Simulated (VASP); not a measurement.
# HgBr2: the relaxed cell at several levels, part 3 of 3

Which functional gives the lattice of HgBr2 as experiment finds it, and is a dearer one worth its cost? LASPH is on for some levels and off for others; the table marks which. The start is a cell from a database of measured crystal structures.

VASP 6.6.1, plane waves and PAW; the level of theory is named at each step.

So far. Step 2 (Relaxation with PBEsol): It ends with a largest force of 0.007 eV/Å and a pressure of 0.01 GPa. The volume lies -1.3 % from that of the database's start, which holds the thermal and zero-point expansion of its experiment. The conventional cell has a = 4.487, b = 6.794 and c = 12.713 Å. Step 3 (Relaxation with LDA): It ends at 28.39 Å³/atom, -13.3 % from the start, with -0.01 GPa left. The conventional cell has a = 4.209, b = 6.771 and c = 11.954 Å. That is far more than a functional's usual error.

### Step 4. Relaxation with PBE

This step: PBE; plane waves and PAW (Hg, Br) (VASP 6.6.1).

PBE, the usual starting point, adds the gradient of the density.

File INCAR:

```
SYSTEM = HgBr2
PREC = Accurate
ENCUT = 520
EDIFF = 1E-06
NELM = 100
ISMEAR = -1
SIGMA = 0.05
LREAL = .FALSE.
ALGO = Normal
GGA = PE
NBANDS = 32
LORBIT = 11
LWAVE = .FALSE.
LCHARG = .FALSE.
KPAR = 2
IBRION = 2
NSW = 60
ISIF = 3
EDIFFG = -0.01
```

File POSCAR:

```
HgBr2
1.0
    2.3140000000     -3.4010000000      0.0000000000
    2.3140000000      3.4010000000      0.0000000000
    0.0000000000      0.0000000000     12.4760000000
Hg Br
2 4
Direct
    0.8313000000      0.1687000000      0.4959000000
    0.1687000000      0.8313000000      0.9959000000
    0.0994000000      0.9006000000      0.3654000000
    0.9006000000      0.0994000000      0.8654000000
    0.4363000000      0.5637000000      0.1267000000
    0.5637000000      0.4363000000      0.6267000000
```

File KPOINTS:

```
Automatic mesh
0
Gamma
6 6 2
0 0 0
```

The projector-augmented-wave data sets are Hg and Br (PBE family, release 64).

Launch:

```sh
mpirun -np 2 vasp_std
```

The program printed:

```text
[banner, memory and clock lines left out]
running    2 mpi-ranks, on    1 nodes
[...]
LDA part: xc-table for (Slater+PW92), standard interpolation
 POSCAR, INCAR and KPOINTS ok, starting setup
[...]
entering main loop
       N       E                     dE             d eps       ncg     rms          rms(c)
DAV:   1     0.385595155212E+03    0.38560E+03   -0.23135E+04  1664   0.141E+03
DAV:   2     0.171904919570E+02   -0.36840E+03   -0.35832E+03  2024   0.309E+02
DAV:   3    -0.104481059877E+02   -0.27639E+02   -0.27506E+02  2000   0.840E+01
DAV:   4    -0.107632429731E+02   -0.31514E+00   -0.31493E+00  1800   0.988E+00
[...]
DAV:  12    -0.953581986521E+01   -0.28464E-04   -0.73807E-05  1912   0.507E-02    0.304E-02
DAV:  13    -0.953581932332E+01    0.54189E-06   -0.22536E-05  1800   0.409E-02    0.855E-03
DAV:  14    -0.953581968214E+01   -0.35882E-06   -0.31032E-06  1744   0.962E-03
   1 F= -.95358197E+01 E0= -.95358197E+01  d E =-.953582E+01
[... from here on, the cycles between the ionic steps are left out ...]
   2 F= -.96237585E+01 E0= -.96237585E+01  d E =-.879388E-01
   3 F= -.96611350E+01 E0= -.96611350E+01  d E =-.125315E+00
   5 F= -.96895050E+01 E0= -.96895050E+01  d E =-.283700E-01
   7 F= -.96991838E+01 E0= -.96991838E+01  d E =-.380487E-01
   9 F= -.97024302E+01 E0= -.97024302E+01  d E =0.137660E-01
  11 F= -.97201773E+01 E0= -.97201773E+01  d E =-.212235E-02
  13 F= -.97217829E+01 E0= -.97217829E+01  d E =-.372799E-02
  15 F= -.97221760E+01 E0= -.97221760E+01  d E =-.393092E-03
  17 F= -.97228071E+01 E0= -.97228071E+01  d E =-.631079E-03
  19 F= -.97244172E+01 E0= -.97244172E+01  d E =-.224117E-02
  21 F= -.97245516E+01 E0= -.97245516E+01  d E =-.237563E-02
  23 F= -.97247239E+01 E0= -.97247239E+01  d E =-.172244E-03
  25 F= -.97250503E+01 E0= -.97250503E+01  d E =-.326393E-03
  26 F= -.97251169E+01 E0= -.97251169E+01  d E =-.665904E-04
  27 F= -.97251191E+01 E0= -.97251191E+01  d E =-.688570E-04
[...]
reached required accuracy - stopping structural energy minimisation
```

The job ended after 17 min (2 MPI ranks of AMD EPYC 7R43, shared host; peak memory 0.76 GiB).

Parts of OUTCAR (step 4):

```text
  Total        0.0378434     -0.0255156     -0.0337899      0.0000000      0.0000000      0.0000000
  in kB        0.2531698     -0.1706973     -0.2260520      0.0000000      0.0000000      0.0000000
  external PRESSURE =      -0.0478598 kB  Pullay stress =       0.0000000 kB

 POSITION                                       TOTAL-FORCE (eV/Angst)
 -----------------------------------------------------------------------------------
      2.50252     -2.34593      6.76039         0.000000      0.002321     -0.005503
      2.50252      2.34593     13.57242         0.000000     -0.002321     -0.005503
      2.50252      2.81737      5.11756         0.000000      0.000842      0.008082
      2.50252     -2.81737     11.92959         0.000000     -0.000842      0.008082
      2.50252      0.47589      1.58263         0.000000      0.009503     -0.002579
      2.50252     -0.47589      8.39466         0.000000     -0.009503     -0.002579
 -----------------------------------------------------------------------------------
    total drift:                                0.000000      0.000000     -0.000462

  FREE ENERGIE OF THE ION-ELECTRON SYSTEM (eV)
  ---------------------------------------------------
  free  energy   TOTEN  =        -9.7251191401 eV

  energy  without entropy=       -9.7251191400  energy(sigma->0) =       -9.72511914

[... 2 parts as in an earlier step ...]

[... 2 further parts left out ...]
[key lines of the parts left out:]
E-fermi :  -0.8681
```

The steps of the relaxation (22 of 27):

```
step  energy less that of the first step (eV)  largest force (eV/Å)  pressure (GPa)  volume (Å³)
   1                                   0.0000                0.5553            3.01       196.37
   2                                  -0.0879                0.4877           -1.02       214.36
   3                                  -0.1253                0.1661            0.21       207.53
   5                                  -0.1537                0.1117            0.14       214.27
   6                                  -0.1767                0.0165            0.15       224.58
   7                                  -0.1634                0.2511            0.44       245.89
   8                                  -0.1804                0.0728            0.22       231.82
  10                                  -0.1822                0.0186           -0.03       234.41
  11                                  -0.1844                0.0170           -0.02       235.47
  12                                  -0.1860                0.0212            0.01       237.39
  13                                  -0.1860                0.0216            0.01       237.53
  15                                  -0.1864                0.0462           -0.10       238.28
  16                                  -0.1865                0.0451           -0.09       238.28
  17                                  -0.1870                0.0410           -0.08       238.28
  18                                  -0.1877                0.0329           -0.06       238.28
  20                                  -0.1878                0.0331            0.13       238.15
  21                                  -0.1887                0.0174            0.04       238.24
  22                                  -0.1889                0.0203            0.00       238.67
  23                                  -0.1889                0.0228           -0.02       238.78
  25                                  -0.1892                0.0099            0.03       239.03
  26                                  -0.1893                0.0121           -0.02       239.59
  27                                  -0.1893                0.0098            0.00       239.49
```

```
conventional cell, symmetrised  before   after   change
                         a (Å)   4.628   5.005   +8.1 %
                         b (Å)   6.802   7.024   +3.3 %
                         c (Å)  12.476  13.624   +9.2 %
              volume (Å³/atom)   32.73   39.92  +22.0 %
```

The atoms that moved most (Å, as changes of fractional coordinates times the final cell):

```
atom     dx      dy      dz  length
 Br6  0.000  -0.028  -0.144   0.146
 Br5  0.000   0.028  -0.144   0.146
 Br4  0.000  -0.003   0.139   0.139
 Br3  0.000   0.003   0.139   0.139
 Hg1  0.000  -0.019   0.004   0.019
 Hg2  0.000   0.019   0.004   0.019
```

Final coordinates:

```cif
data_structure
_symmetry_space_group_name_H-M 'P 1'
_symmetry_Int_Tables_number 1
_cell_length_a 4.3125
_cell_length_b 4.3125
_cell_length_c 13.6241
_cell_angle_alpha 90.000
_cell_angle_beta 90.000
_cell_angle_gamma 109.058
_cell_volume 239.49
loop_
_atom_site_label
_atom_site_type_symbol
_atom_site_fract_x
_atom_site_fract_y
_atom_site_fract_z
_atom_site_occupancy
Hg1 Hg 0.83397 0.16603 0.49621 1
Hg2 Hg 0.16603 0.83397 0.99621 1
Br3 Br 0.09891 0.90109 0.37563 1
Br4 Br 0.90109 0.09891 0.87563 1
Br5 Br 0.43225 0.56775 0.11616 1
Br6 Br 0.56775 0.43225 0.61616 1
```

It ends at 39.92 Å³/atom, +22.0 % from the start, with 0.00 GPa left. The conventional cell has a = 5.005, b = 7.024 and c = 13.624 Å. That is far more than a functional's usual error.

### Step 5. Relaxation with r2SCAN

This step: r2SCAN; plane waves and PAW (Hg, Br) (VASP 6.6.1).

r2SCAN adds the kinetic-energy density, costs more than a GGA and is run with LASPH.

INCAR, as its differences from that of step 4:

```diff
@@ -9,3 +9,4 @@
 ALGO = Normal
-GGA = PE
+METAGGA = R2SCAN
+LASPH = .TRUE.
 NBANDS = 32
```

POSCAR is that of step 4.

KPOINTS is that of step 4.

Launch:

```sh
mpirun -np 2 vasp_std
```

The program printed:

```text
[banner, memory and clock lines left out]
running    2 mpi-ranks, on    1 nodes
[...]
[... a notice as in an earlier step ...]

 LDA part: xc-table for (None), standard interpolation
 POSCAR, INCAR and KPOINTS ok, starting setup
[...]
entering main loop
       N       E                     dE             d eps       ncg     rms          rms(c)
DAV:   1     0.231515395219E+03    0.23152E+03   -0.23428E+04  1664   0.143E+03
DAV:   2    -0.141335347310E+03   -0.37285E+03   -0.36215E+03  2016   0.312E+02
DAV:   3    -0.169603930637E+03   -0.28269E+02   -0.28131E+02  2000   0.857E+01
DAV:   4    -0.169914521327E+03   -0.31059E+00   -0.31036E+00  1792   0.983E+00
[...]
DAV:  14    -0.155018245361E+03   -0.45919E-05   -0.11297E-05  1784   0.184E-02    0.288E-02
DAV:  15    -0.155018246393E+03   -0.10324E-05   -0.85825E-06  1824   0.269E-02    0.109E-02
DAV:  16    -0.155018246282E+03    0.11090E-06   -0.77888E-07   968   0.617E-03
   1 F= -.15501825E+03 E0= -.15501825E+03  d E =-.155018E+03
[... from here on, the cycles between the ionic steps are left out ...]
   2 F= -.15503918E+03 E0= -.15503918E+03  d E =-.209363E-01
   3 F= -.15506073E+03 E0= -.15506073E+03  d E =-.424877E-01
   5 F= -.15506145E+03 E0= -.15506145E+03  d E =-.731005E-03
   7 F= -.15506533E+03 E0= -.15506533E+03  d E =-.461060E-02
   9 F= -.15506627E+03 E0= -.15506627E+03  d E =-.676037E-03
  11 F= -.15506656E+03 E0= -.15506656E+03  d E =-.241684E-03
  13 F= -.15506711E+03 E0= -.15506711E+03  d E =-.795278E-03
  15 F= -.15506731E+03 E0= -.15506731E+03  d E =-.624860E-04
  17 F= -.15506737E+03 E0= -.15506737E+03  d E =-.385602E-04
  19 F= -.15506752E+03 E0= -.15506752E+03  d E =-.191251E-03
  21 F= -.15506755E+03 E0= -.15506755E+03  d E =-.280973E-04
  23 F= -.15506762E+03 E0= -.15506762E+03  d E =-.703169E-04
  24 F= -.15506768E+03 E0= -.15506768E+03  d E =-.123471E-03
[...]
reached required accuracy - stopping structural energy minimisation
```

It took 58 min on 2 MPI ranks; peak memory 0.75 GiB.

From OUTCAR (step 5):

```text
  Total        0.0257631      0.0383590      0.0046779      0.0000000      0.0000000      0.0000000
  in kB        0.1998210      0.2975156      0.0362824      0.0000000      0.0000000      0.0000000
  external PRESSURE =       0.1778730 kB  Pullay stress =       0.0000000 kB

 POSITION                                       TOTAL-FORCE (eV/Angst)
 -----------------------------------------------------------------------------------
      2.33050     -2.29512      6.37996         0.000000      0.002093      0.005552
      2.33050      2.29512     12.81158         0.000000     -0.002093      0.005552
      2.33050      2.72555      4.74165         0.000000     -0.009037     -0.002489
      2.33050     -2.72555     11.17327         0.000000      0.009037     -0.002489
      2.33050      0.42380      1.58726         0.000000      0.002061     -0.003063
      2.33050     -0.42380      8.01887         0.000000     -0.002061     -0.003063
 -----------------------------------------------------------------------------------
    total drift:                               -0.000000     -0.000000     -0.001331

  FREE ENERGIE OF THE ION-ELECTRON SYSTEM (eV)
  ---------------------------------------------------
  free  energy   TOTEN  =      -155.0676762744 eV

  energy  without entropy=     -155.0676762743  energy(sigma->0) =     -155.06767627

[... 2 parts as in an earlier step ...]

[... 2 further parts left out ...]
[key lines of the parts left out:]
E-fermi :  -0.2601
```

The steps of the relaxation (22 of 24):

```
step  energy less that of the first step (eV)  largest force (eV/Å)  pressure (GPa)  volume (Å³)
   1                                   0.0000                0.3878            1.71       196.37
   2                                  -0.0209                0.3295           -0.99       206.43
   3                                  -0.0425                0.0633            0.05       202.09
   4                                  -0.0425                0.0571            0.08       201.97
   5                                  -0.0432                0.0523            0.07       202.30
   6                                  -0.0450                0.0401            0.06       203.27
   8                                  -0.0474                0.0163            0.02       206.18
   9                                  -0.0480                0.0351           -0.08       206.90
  10                                  -0.0481                0.0532           -0.12       207.17
  11                                  -0.0483                0.0473           -0.10       207.19
  12                                  -0.0488                0.0340           -0.05       207.23
  13                                  -0.0489                0.0301            0.05       207.29
  14                                  -0.0490                0.0254            0.00       207.26
  15                                  -0.0491                0.0169           -0.01       207.26
  16                                  -0.0491                0.0159           -0.01       207.26
  17                                  -0.0491                0.0160           -0.01       207.21
  19                                  -0.0493                0.0109            0.00       206.81
  20                                  -0.0493                0.0118            0.00       206.79
  21                                  -0.0493                0.0128            0.00       206.78
  22                                  -0.0493                0.0130            0.00       206.76
  23                                  -0.0494                0.0117            0.01       206.70
  24                                  -0.0494                0.0094            0.02       206.57
```

```
conventional cell, symmetrised  before   after  change
                         a (Å)   4.628   4.661  +0.7 %
                         b (Å)   6.802   6.891  +1.3 %
                         c (Å)  12.476  12.863  +3.1 %
              volume (Å³/atom)   32.73   34.43  +5.2 %
```

The atoms that moved most (Å, as changes of fractional coordinates times the final cell):

```
atom     dx      dy      dz  length
 Br4  0.000   0.035   0.041   0.054
 Br3  0.000  -0.035   0.041   0.054
 Br5  0.000  -0.015  -0.043   0.045
 Br6  0.000   0.015  -0.043   0.045
 Hg1  0.000  -0.012   0.001   0.012
 Hg2  0.000   0.012   0.001   0.012
```

The relaxed structure:

```cif
data_structure
_symmetry_space_group_name_H-M 'P 1'
_symmetry_Int_Tables_number 1
_cell_length_a 4.1596
_cell_length_b 4.1596
_cell_length_c 12.8632
_cell_angle_alpha 90.000
_cell_angle_beta 90.000
_cell_angle_gamma 111.850
_cell_volume 206.57
loop_
_atom_site_label
_atom_site_type_symbol
_atom_site_fract_x
_atom_site_fract_y
_atom_site_fract_z
_atom_site_occupancy
Hg1 Hg 0.83307 0.16693 0.49598 1
Hg2 Hg 0.16693 0.83307 0.99598 1
Br3 Br 0.10446 0.89554 0.36862 1
Br4 Br 0.89554 0.10446 0.86862 1
Br5 Br 0.43850 0.56150 0.12339 1
Br6 Br 0.56150 0.43850 0.62339 1
```

It ends at 34.43 Å³/atom, +5.2 % from the start, with 0.02 GPa left. The conventional cell has a = 4.661, b = 6.891 and c = 12.863 Å.

### Step 6. The cells as a table

This step: relaxed cells at several levels; plane waves and PAW (VASP 6.6.1).

No new run; the numbers come from the runs before.

Lengths are those of the conventional cell; cost is the wall time of each run, as given at its step, times its ranks, without the set-up around it; LASPH differs between rows, which moves results and costs too. Results by level, by row:

```
 level  volume (Å³/atom)  change from the start (%)  a (Å)  b (Å)  c (Å)  cost (core minutes)  LASPH
PBEsol             32.29                       -1.3  4.487  6.794  12.71                 27.3    off
   LDA             28.39                      -13.3  4.209  6.771  11.95                 33.3    off
   PBE             39.92                         22  5.005  7.024  13.62                 33.6    off
r2SCAN             34.43                        5.2  4.661  6.891  12.86                  116     on
```

### Step 7. Results

```json
{
 "volume, PBEsol": "32.29 Å³/atom",
 "volume, LDA": "28.39 Å³/atom",
 "volume, PBE": "39.92 Å³/atom",
 "volume, r2SCAN": "34.43 Å³/atom"
}
```

In words: For HgBr2 the levels give volumes between 28.39 Å³/atom (LDA) and 39.92 Å³/atom (PBE), a spread of 40.6 %, while the cost of the finished runs spans a factor of 4.2. Against the volume of the start, a cell from experiment, PBEsol comes nearest (-1.3 %) and PBE lies farthest (+22.0 %); thermal expansion is in that cell alone. Within 2 % of it: PBEsol. The costs hold the number of ionic steps as well as the price of the functional. Against the listed lengths the levels give a from -9.1 % to +8.1 %, b from -0.5 % to +3.3 % and c from -4.2 % to +9.2 %. Within 0.02 Å all end in space group Cmc2_1; the runs can't lower the symmetry of the start. Spin-orbit coupling is left out. LASPH is on for some levels and off for others, so differences between them are not the functional's alone. Each is a single relaxation on the plane waves of the start cell, so larger changes of volume carry a basis-set error that was not tested here. Zero-point and thermal expansion are not included.

[Lines on the potential files, build, host, timing and source positions are cut from VASP's logs without a mark.]

[Logs are printed without paths, hosts, clocks, repeated set-up lines and the standing remarks that a program may print on its own settings, such as how far it seeks lower states.]

[Hosts, paths, dates, database ids (printed as entryN), source tags and the programs' standing remarks are cut or masked in the printed files.]

[A measured line is paired with the nearest computed mode of its activity, which favours agreement.]

[In band tables of VASP the shares of atoms and orbitals are scaled to a sum of 1 inside the atoms' spheres.]
